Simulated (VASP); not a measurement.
# Cu3Pt (Pm-3m) in VASP: single point with r2SCAN

Aim: the single point of Cu3Pt with r2SCAN.

Everything below comes from runs of VASP 6.6.1. Logs are shortened: lines on timing, memory, paths and dates and some standing lists are left out, and cuts for length are marked.

**1. The cell of the first run**

The structure is cubic, space group Pm-3m (No. 221). Conventional cell: a = 3.710 Å, b = 3.710 Å, c = 3.710 Å, α = 90.00°, β = 90.00°, γ = 90.00°. Cu (site symmetry 4/mmm) has 8 Cu at 2.62 Å and 4 Pt at 2.62 Å within 3.5 Å. Within 3.5 Å of Pt (site symmetry m-3m) lie 12 Cu at 2.62 Å.

**2. Single point, r2SCAN**

Contents of POSCAR:

```
Cu3Pt
1.0
    3.7100000000      0.0000000000      0.0000000000
    0.0000000000      3.7100000000      0.0000000000
    0.0000000000      0.0000000000      3.7100000000
Cu Pt
3 1
Direct
    0.0000000000      0.5000000000      0.5000000000
    0.5000000000      0.0000000000      0.5000000000
    0.5000000000      0.5000000000      0.0000000000
    0.0000000000      0.0000000000      0.0000000000
```

Contents of INCAR.step1:

```
SYSTEM = Cu3Pt
ALGO = Normal
EDIFF = 1E-4
ENCUT = 520
GGA = PE
ISMEAR = 1
LASPH = .TRUE.
LCHARG = .FALSE.
LREAL = .FALSE.
LWAVE = .TRUE.
NBANDS = 30
NELM = 100
PREC = Accurate
SIGMA = 0.1
```

Contents of INCAR.step2:

```
SYSTEM = Cu3Pt
ALGO = Normal
EDIFF = 1E-6
ENCUT = 520
ISIF = 2
ISMEAR = 1
ISTART = 1
LASPH = .TRUE.
LCHARG = .FALSE.
LMIXTAU = .TRUE.
LREAL = .FALSE.
LWAVE = .FALSE.
METAGGA = R2SCAN
NBANDS = 30
NELM = 100
PREC = Accurate
SIGMA = 0.1
```

Contents of KPOINTS:

```
k-points
0
G
  6 6 6
  0 0 0
```

Potentials or basis: VASP PAW PBE potentials, release 64 (Cu, Pt).

Command:

```console
cat potpaw_PBE.64/Cu/POTCAR potpaw_PBE.64/Pt/POTCAR > POTCAR
cp INCAR.step1 INCAR
mpirun -np 1 vasp_std > vasp.out
cp INCAR.step2 INCAR
mpirun -np 1 vasp_std > vasp.out
```

OUTCAR:

```text
SYSTEM = Cu3Pt
   EDIFF = 1E-6
   ENCUT = 520
   ISIF = 2
   ISMEAR = 1
   ISTART = 1
   LASPH = .TRUE.
   LREAL = .FALSE.
   METAGGA = R2SCAN
   NELM = 100
   PREC = Accurate

 ion  position               nearest neighbor table
   1  0.000  0.500  0.500-   2 2.62   3 2.62   4 2.62   3 2.62   4 2.62   2 2.62   4 2.62   4 2.62
                             2 2.62   3 2.62   3 2.62   2 2.62
   2  0.500  0.000  0.500-   1 2.62   3 2.62   4 2.62   3 2.62   4 2.62   1 2.62   3 2.62   3 2.62
                             1 2.62   4 2.62   4 2.62   1 2.62
   3  0.500  0.500  0.000-   1 2.62   2 2.62   4 2.62   1 2.62   2 2.62   2 2.62   4 2.62   2 2.62
                             1 2.62   4 2.62   1 2.62   4 2.62
   4  0.000  0.000  0.000-   1 2.62   2 2.62   3 2.62   1 2.62   2 2.62   1 2.62   3 2.62   1 2.62
                             2 2.62   3 2.62   2 2.62   3 2.62

  LATTYP: Found a simple cubic cell.
 ALAT       =     3.7100000000

  Lattice vectors:

 A1 = (   3.7100000000,   0.0000000000,   0.0000000000)
 A2 = (   0.0000000000,   3.7100000000,   0.0000000000)
 A3 = (   0.0000000000,   0.0000000000,   3.7100000000)

Analysis of symmetry for initial positions (statically):
=====================================================================
 Subroutine PRICEL returns:
 Original cell was already a primitive cell.

 Routine SETGRP: Setting up the symmetry group for a
 simple cubic supercell.

 Subroutine GETGRP returns: Found 48 space group operations
 (whereof 48 operations were pure point group operations)
 out of a pool of 48 trial point group operations.

The static configuration has the point symmetry O_h .

Analysis of symmetry for dynamics (positions and initial velocities):
=====================================================================
 Subroutine PRICEL returns:
 Original cell was already a primitive cell.

 Routine SETGRP: Setting up the symmetry group for a
 simple cubic supercell.

 Subroutine GETGRP returns: Found 48 space group operations
 (whereof 48 operations were pure point group operations)
 out of a pool of 48 trial point group operations.

The dynamic configuration has the point symmetry O_h .

 Subroutine INISYM returns: Found 48 space group operations
 (whereof 48 operations are pure point group operations),
 and found     1 'primitive' translations

----------------------------------------------------------------------------------------

                                     Primitive cell

  volume of cell :      51.0648

  direct lattice vectors                    reciprocal lattice vectors
     3.710000000  0.000000000  0.000000000     0.269541779  0.000000000  0.000000000
     0.000000000  3.710000000  0.000000000     0.000000000  0.269541779  0.000000000
     0.000000000  0.000000000  3.710000000     0.000000000  0.000000000  0.269541779

  length of vectors
     3.710000000  3.710000000  3.710000000     0.269541779  0.269541779  0.269541779

  position of ions in fractional coordinates (direct lattice)
     0.000000000  0.500000000  0.500000000
     0.500000000  0.000000000  0.500000000
     0.500000000  0.500000000  0.000000000
     0.000000000  0.000000000  0.000000000

  ion indices of the primitive-cell ions
   primitive index   ion index
                 1           1
                 2           2
                 3           3
                 4           4

----------------------------------------------------------------------------------------

 KPOINTS: k-points

Automatic generation of k-mesh.
 Grid dimensions read from file:
 generate k-points for:    6    6    6

 Generating k-lattice:

  Cartesian coordinates                     Fractional coordinates (reciprocal lattice)
     0.044923630  0.000000000  0.000000000     0.166666667  0.000000000  0.000000000
     0.000000000  0.044923630  0.000000000     0.000000000  0.166666667  0.000000000
     0.000000000  0.000000000  0.044923630     0.000000000  0.000000000  0.166666667

  Length of vectors
     0.044923630  0.044923630  0.044923630

  Shift w.r.t. Gamma in fractional coordinates (k-lattice)
     0.000000000  0.000000000  0.000000000

 Subroutine IBZKPT returns following result:
 ===========================================

 Found     20 irreducible k-points:

 Following reciprocal coordinates:
            Coordinates               Weight
  0.000000  0.000000  0.000000      1.000000
  0.166667  0.000000  0.000000      6.000000
  0.333333  0.000000  0.000000      6.000000
  0.500000  0.000000  0.000000      3.000000
  0.166667  0.166667  0.000000     12.000000
  0.333333  0.166667  0.000000     24.000000
[... 12 lines left out ...]
  0.500000  0.500000  0.333333      6.000000
  0.500000  0.500000  0.500000      1.000000
   k-points           NKPTS =     20   k-points in BZ     NKDIM =     20   number of bands    NBANDS=     30
   number of dos      NEDOS =    301   number of ions     NIONS =      4
   total plane-waves  NPLWV =  21952
   dimension x,y,z NGX =    28 NGY =   28 NGZ =   28
   dimension x,y,z NGXF=    56 NGYF=   56 NGZF=   56
   ions per type =               3   1
   NGX,Y,Z   is equivalent  to a cutoff of  12.55, 12.55, 12.55 a.u.
   NGXF,Y,Z  is equivalent  to a cutoff of  25.09, 25.09, 25.09 a.u.
 SYSTEM =  Cu3Pt
   PREC   = accura    normal or accurate (medium, high low for compatibility)
   ISTART =      1    job   : 0-new  1-cont  2-samecut
   ICHARG =      0    charge: 1-file 2-atom 10-const
   ISPIN  =      1    spin polarized calculation?
   LNONCOLLINEAR =      F non collinear calculations
   LSORBIT =      F    spin-orbit coupling
   LASPH  =      T    aspherical Exc in radial PAW
   ENCUT  =  520.0 eV  38.22 Ry    6.18 a.u.   6.90  6.90  6.90*2*pi/ulx,y,z
   NELM   =    100;   NELMIN=  2; NELMDL=  0     # of ELM steps
   EDIFF  = 0.1E-05   stopping-criterion for ELM
   LREAL  =      F    real-space projection
   EDIFFG = 0.1E-04   stopping-criterion for IOM
   NSW    =      0    number of steps for IOM
   IBRION =     -1    ionic relax: 0-MD 1-quasi-New 2-CG
   NFREE  =      0    steps in history (QN), initial steepest desc. (CG)
   ISIF   =      2    stress and relaxation
   ISYM   =      2    0-nonsym 1-usesym 2-fastsym
   POTIM  = 0.5000    time-step for ionic-motion
   TEBEG  =    0.0;   TEEND  =   0.0 temperature during run
   PSTRESS=    0.0 pullay stress
   NELECT =      43.0000    total number of electrons
   NUPDOWN=      -1.0000    fix difference up-down
   EMIN   =  10.00;   EMAX   =-10.00  energy-range for DOS
   EFERMI =   0.00;   METHOD = LEGACY
   ISMEAR =     1;   SIGMA  =   0.10  broadening in eV -4-tet -1-fermi 0-gaus
   EFERMI_NEDOS =   21; number of points for ismear=-14 and -15
   IALGO  =     38    algorithm
   IMIX   =      4    mixing-type and parameters
     AMIX     =   0.40;   BMIX     =  1.00
     AMIX_MAG =   1.60;   BMIX_MAG =  1.00
  volume/ion in A,a.u.               =      12.77        86.15
  Fermi-wavevector in a.u.,A,eV,Ry     =   1.545932  2.921388 32.516645  2.389906
  Thomas-Fermi vector in A             =   2.651240
   LORBIT       =      0    0 simple, 1 ext, 2 COOP (PROOUT), +10 PAW based schemes
   METAGGA = R2SCAN    functional components
   LHFCALC =     F    Hartree Fock is set to
   AEXX    =    0.0000 exact exchange contribution
   IVDW    =     0    specifies the selected vdW correction
   LEPSILON=     F    determine dielectric tensor
   LRPA    =     F    only Hartree local field effects (RPA)
 non-spin polarized calculation
 Methfessel and Paxton  Order N= 1 SIGMA  =   0.10
  energy-cutoff  :      520.00
  volume of cell :       51.06
 maximum number of plane-waves:      1406
 NGX is ok and might be reduce to    28
   NGX = 13   NGY = 13   NGZ = 13

 number of electron      43.0000102 magnetization

 Free energy of the ion-electron system (eV)
  ---------------------------------------------------
  ext. energy  EPLUGINS =         0.00000000
  ---------------------------------------------------
  free energy    TOTEN  =       -84.62721057 eV

  energy without entropy =      -84.62507931  energy(sigma->0) =      -84.62650015

 E-fermi :   7.8790     XC(G=0): -13.8878

 val. band max:        7.8414730615   @ k =   0.0000   0.0000   0.0000
 cond. band min:       7.9001120023   @ k =   0.5000   0.5000   0.1667
 fundamental gap:      0.0586389408
 Fermi energy:         7.8789991802

 k-point     1 :       0.0000    0.0000    0.0000
  band No.  band energies     occupation
      1      -1.4655      2.00000
      2       2.4002      2.00000
      3       2.4002      2.00000
      4       3.2704      2.00000
      5       3.2704      2.00000
      6       3.2704      2.00000
[... 22 lines left out ...]
     29      20.3340      0.00000
     30      20.3340      0.00000

 k-point     2 :       0.1667    0.0000    0.0000
  band No.  band energies     occupation
      1      -1.1079      2.00000
      2       2.5497      2.00000
      3       2.5613      2.00000
      4       3.3715      2.00000
      5       3.3930      2.00000
      6       3.3930      2.00000
[... 22 lines left out ...]
     29      19.9668      0.00000
     30      20.0786      0.00000

 k-point     3 :       0.3333    0.0000    0.0000
  band No.  band energies     occupation
      1      -0.1052      2.00000
      2       2.5674      2.00000
      3       2.9386      2.00000
      4       3.6311      2.00000
      5       3.7507      2.00000
      6       3.7507      2.00000
[... 22 lines left out ...]
     29      18.8041      0.00000
     30      19.7677      0.00000

 k-point     4 :       0.5000    0.0000    0.0000
  band No.  band energies     occupation
      1       0.9628      2.00000
      2       1.8803      2.00000
      3       3.1703      2.00000
      4       3.8283      2.00000
      5       4.1282      2.00000
      6       4.1282      2.00000
[... 484 lines left out ...]
     29      24.7710      0.00000
     30      25.0413      0.00000

 k-point    19 :       0.5000    0.5000    0.3333
  band No.  band energies     occupation
      1       2.3472      2.00000
      2       2.5086      2.00000
      3       2.5086      2.00000
      4       3.0697      2.00000
      5       4.7373      2.00000
      6       5.0575      2.00000
[... 22 lines left out ...]
     29      26.0277      0.00000
     30      26.0277      0.00000

 k-point    20 :       0.5000    0.5000    0.5000
  band No.  band energies     occupation
      1       2.3072      2.00000
      2       2.3072      2.00000
      3       2.3072      2.00000
      4       3.0385      2.00000
      5       4.9149      2.00000
      6       4.9149      2.00000
[... 22 lines left out ...]
     29      27.7097      0.00000
     30      27.7097      0.00000

------------------------ aborting loop because EDIFF is reached ----------------------------------------

  FORCE on cell =-STRESS in cart. coord.  units (eV):
  Direction    XX          YY          ZZ          XY          YZ          ZX
  --------------------------------------------------------------------------------------
  -------------------------------------------------------------------------------------
  Total       -1.0660734     -1.0660734     -1.0660734      0.0000000      0.0000000      0.0000000
  in kB      -33.4484483    -33.4484483    -33.4484483      0.0000000      0.0000000      0.0000000
  external PRESSURE =     -33.4484483 kB  Pullay stress =       0.0000000 kB

 VOLUME and BASIS-vectors are now :
 -----------------------------------------------------------------------------
  energy-cutoff  :      520.00
  volume of cell :       51.06
      direct lattice vectors                 reciprocal lattice vectors
     3.710000000  0.000000000  0.000000000     0.269541779  0.000000000  0.000000000
     0.000000000  3.710000000  0.000000000     0.000000000  0.269541779  0.000000000
     0.000000000  0.000000000  3.710000000     0.000000000  0.000000000  0.269541779

 POSITION                                       TOTAL-FORCE (eV/Angst)
 -----------------------------------------------------------------------------------
      0.00000      1.85500      1.85500         0.000000      0.000000      0.000000
      1.85500      0.00000      1.85500         0.000000      0.000000      0.000000
      1.85500      1.85500      0.00000         0.000000      0.000000      0.000000
      0.00000      0.00000      0.00000         0.000000      0.000000      0.000000
 -----------------------------------------------------------------------------------
    total drift:                                0.000000      0.000000      0.000000

  FREE ENERGIE OF THE ION-ELECTRON SYSTEM (eV)
  ---------------------------------------------------
  free  energy   TOTEN  =       -84.6272105686 eV

  energy  without entropy=      -84.6250793099  energy(sigma->0) =      -84.62650015
```

Wall time 2.8 min (1 thread of Intel Xeon 8259CL, shared host); peak memory 0.18 GiB.

What came out:

```yaml
Free_energy: -84.6272 eV
Pressure: -3.3 GPa
Band_gap_on_the_k_mesh: zero (an odd number of electrons rules out a gap without spin polarisation)
```

Levels at points of the mesh, in eV from the Fermi level:
```
           k point  band 19  band 20  band 21  band 22  band 23  band 24
(0.00, 0.00, 0.00)    -0.04    -0.04    -0.04     2.15     2.15     2.15
(0.50, 0.00, 0.00)    -1.44    -1.20    -1.08    -0.08     7.07     7.07
(0.50, 0.50, 0.00)    -1.48    -1.48     0.03     0.03     0.93     1.97
(0.50, 0.50, 0.50)    -0.64    -0.45    -0.45    -0.20    -0.20    -0.20
```

Caveat: the cell stands under tension; the PAW data sets were made with another functional, which shifts forces and pressure a little; spin-orbit coupling is left out, which moves the levels of the heavy elements.
